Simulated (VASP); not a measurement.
Input of a VASP 6.6.1 run:

File INCAR:

```
ALGO = Normal ; EDIFF = 1E-7
EDIFFG = -0.005 ; ENCUT = 600
GGA = PE ; IBRION = 2
ISIF = 3 ; ISMEAR = -1
LASPH = True ; LCHARG = False
LREAL = False ; LWAVE = False
NELM = 100 ; NSW = 100
PREC = Accurate ; SIGMA = 0.05
```

Contents of KPOINTS:

```
k-points
0
Gamma
  10 10 10
```

POSCAR

```
MgPd
1.0
    3.2015837161      0.0000000000      0.0000000000
    0.0000000000      3.2015837161      0.0000000000
    0.0000000000      0.0000000000      3.2015837161
Mg Pd
1 1
Direct
    0.0000000000      0.0000000000      0.0000000000
    0.5000000000      0.5000000000      0.5000000000
```

Potentials or basis: VASP PAW PBE potentials, release 64 (Mg, Pd).

Run with:

```console
$ cat potpaw_PBE.64/Mg/POTCAR potpaw_PBE.64/Pd/POTCAR > POTCAR
$ mpirun -np 1 vasp_std > vasp.out
```

Q: Predict the relaxed cell.

A: a = 3.185 Å, b = 3.185 Å, c = 3.185 Å, α = 90.00°, β = 90.00°, γ = 90.00°.

Q: What does it give for the space group after relaxing (to 0.05 Å)?

A: Pm-3m (No. 221).

Q: What does it give for the band gap on the k mesh?

A: None (metal or under the smearing width).

Final structure:
```
Mg Pd
1.0
     3.18541    0.00000    0.00000
     0.00000    3.18541    0.00000
     0.00000    0.00000    3.18541
Mg Pd
1 1
Direct
  0.00000 0.00000 0.00000
  0.50000 0.50000 0.50000
```

Cost: the PBE cell relaxation behind this (2 atoms in its input) needed 26 s (wall time) on one MPI rank of Intel Xeon Platinum 8375C (Ice Lake). The host was shared with other jobs.
